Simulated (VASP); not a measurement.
Write the native input for VASP 6.6.1 that does the following.

| Quantity | Value |
| --- | --- |
| Task | single point |
| Functional | PBE |
| Potentials or basis | VASP PAW PBE potentials, release 64 (Nb_sv, P, S) |
| Cutoff | 520 eV |
| k mesh | 2 × 2 × 3 |
| Occupations | gaussian, width 0.1 eV |
| Spin | no spin polarisation |
| Dipole correction | no |
| Further INCAR settings | LREAL = Auto; ALGO = Fast; EDIFF = 1e-06; NBANDS = 110 |

The structure of Nb8P8S7 (a cell with a defect) lies in POSCAR:

```
Nb8P8S7
1.0
    0.0000000000      0.0000000000      9.3835040000
    6.8276160000      0.0000000000      0.0000000000
    1.7069040000      5.8982030000     -2.3458760000
Nb P S
8 8 7
Direct
    0.3189377758      0.4492874940      0.2514028425
    0.1890985674      0.0638569916      0.7419983680
    0.2941808283      0.9460564087      0.2282413813
    0.1805247833      0.5704330065      0.7488865677
    0.8154276155      0.4317637265      0.2564309841
    0.6854992271      0.0571361194      0.7579193188
    0.8228757745      0.9290789770      0.2516395248
    0.6991698519      0.5494749052      0.7661130009
    0.1131992319      0.2591643257     -0.0100740853
    0.3808431748      0.2539060699      0.0007568407
    0.1145210412      0.7526911897     -0.0043303020
    0.3817903764      0.7553425324     -0.0059919945
    0.6192574597      0.2374595063      0.0103653604
    0.8835961370      0.2405314531      0.0037533466
    0.6213495038      0.7467119178      0.0112975087
    0.8803211418      0.7470357557     -0.0033237242
    0.1107406058      0.4021203720      0.4249456996
    0.3960072419      0.1101977018      0.5675008134
    0.1088901365      0.8912645286      0.4273989891
    0.6102493993      0.3827951025      0.4266941982
    0.8858964471      0.0945050183      0.5748026984
    0.4279106956      0.6501975710      0.5464950935
    0.8873182798      0.6074626588      0.5731337155
```

These files were run (other wordings do the same):

INCAR

```
SYSTEM = Nb8P8S7
ALGO = Fast ; EDIFF = 1E-6
ENCUT = 520 ; GGA = PE
ISIF = 2 ; ISMEAR = 0
LASPH = .TRUE. ; LCHARG = .FALSE.
LREAL = Auto ; LWAVE = .FALSE.
NBANDS = 110 ; NELM = 100
PREC = Accurate ; SIGMA = 0.1
```

KPOINTS

```
k-points
0
G
  2 2 3
  0 0 0
```

Potentials or basis: VASP PAW PBE potentials, release 64 (Nb_sv, P, S).

Command:

```bash
$ cat potpaw_PBE.64/Nb_sv/POTCAR potpaw_PBE.64/P/POTCAR potpaw_PBE.64/S/POTCAR > POTCAR
$ mpirun -np 1 vasp_std > vasp.out
```

It gave:

```yaml
Pressure: 4.9 GPa
Largest_force: 1.581 eV/Å
Band_gap_on_the_k_mesh: none (metal or under the smearing width)
```

Caveat: the k mesh is coarse (spacing up to 0.48 Å⁻¹), so the values aren't converged.

Wall time 18 min on 1 thread of Intel(R) Xeon(R) 6975P-C (Granite Rapids), with other jobs on the host, peak memory 0.57 GiB.
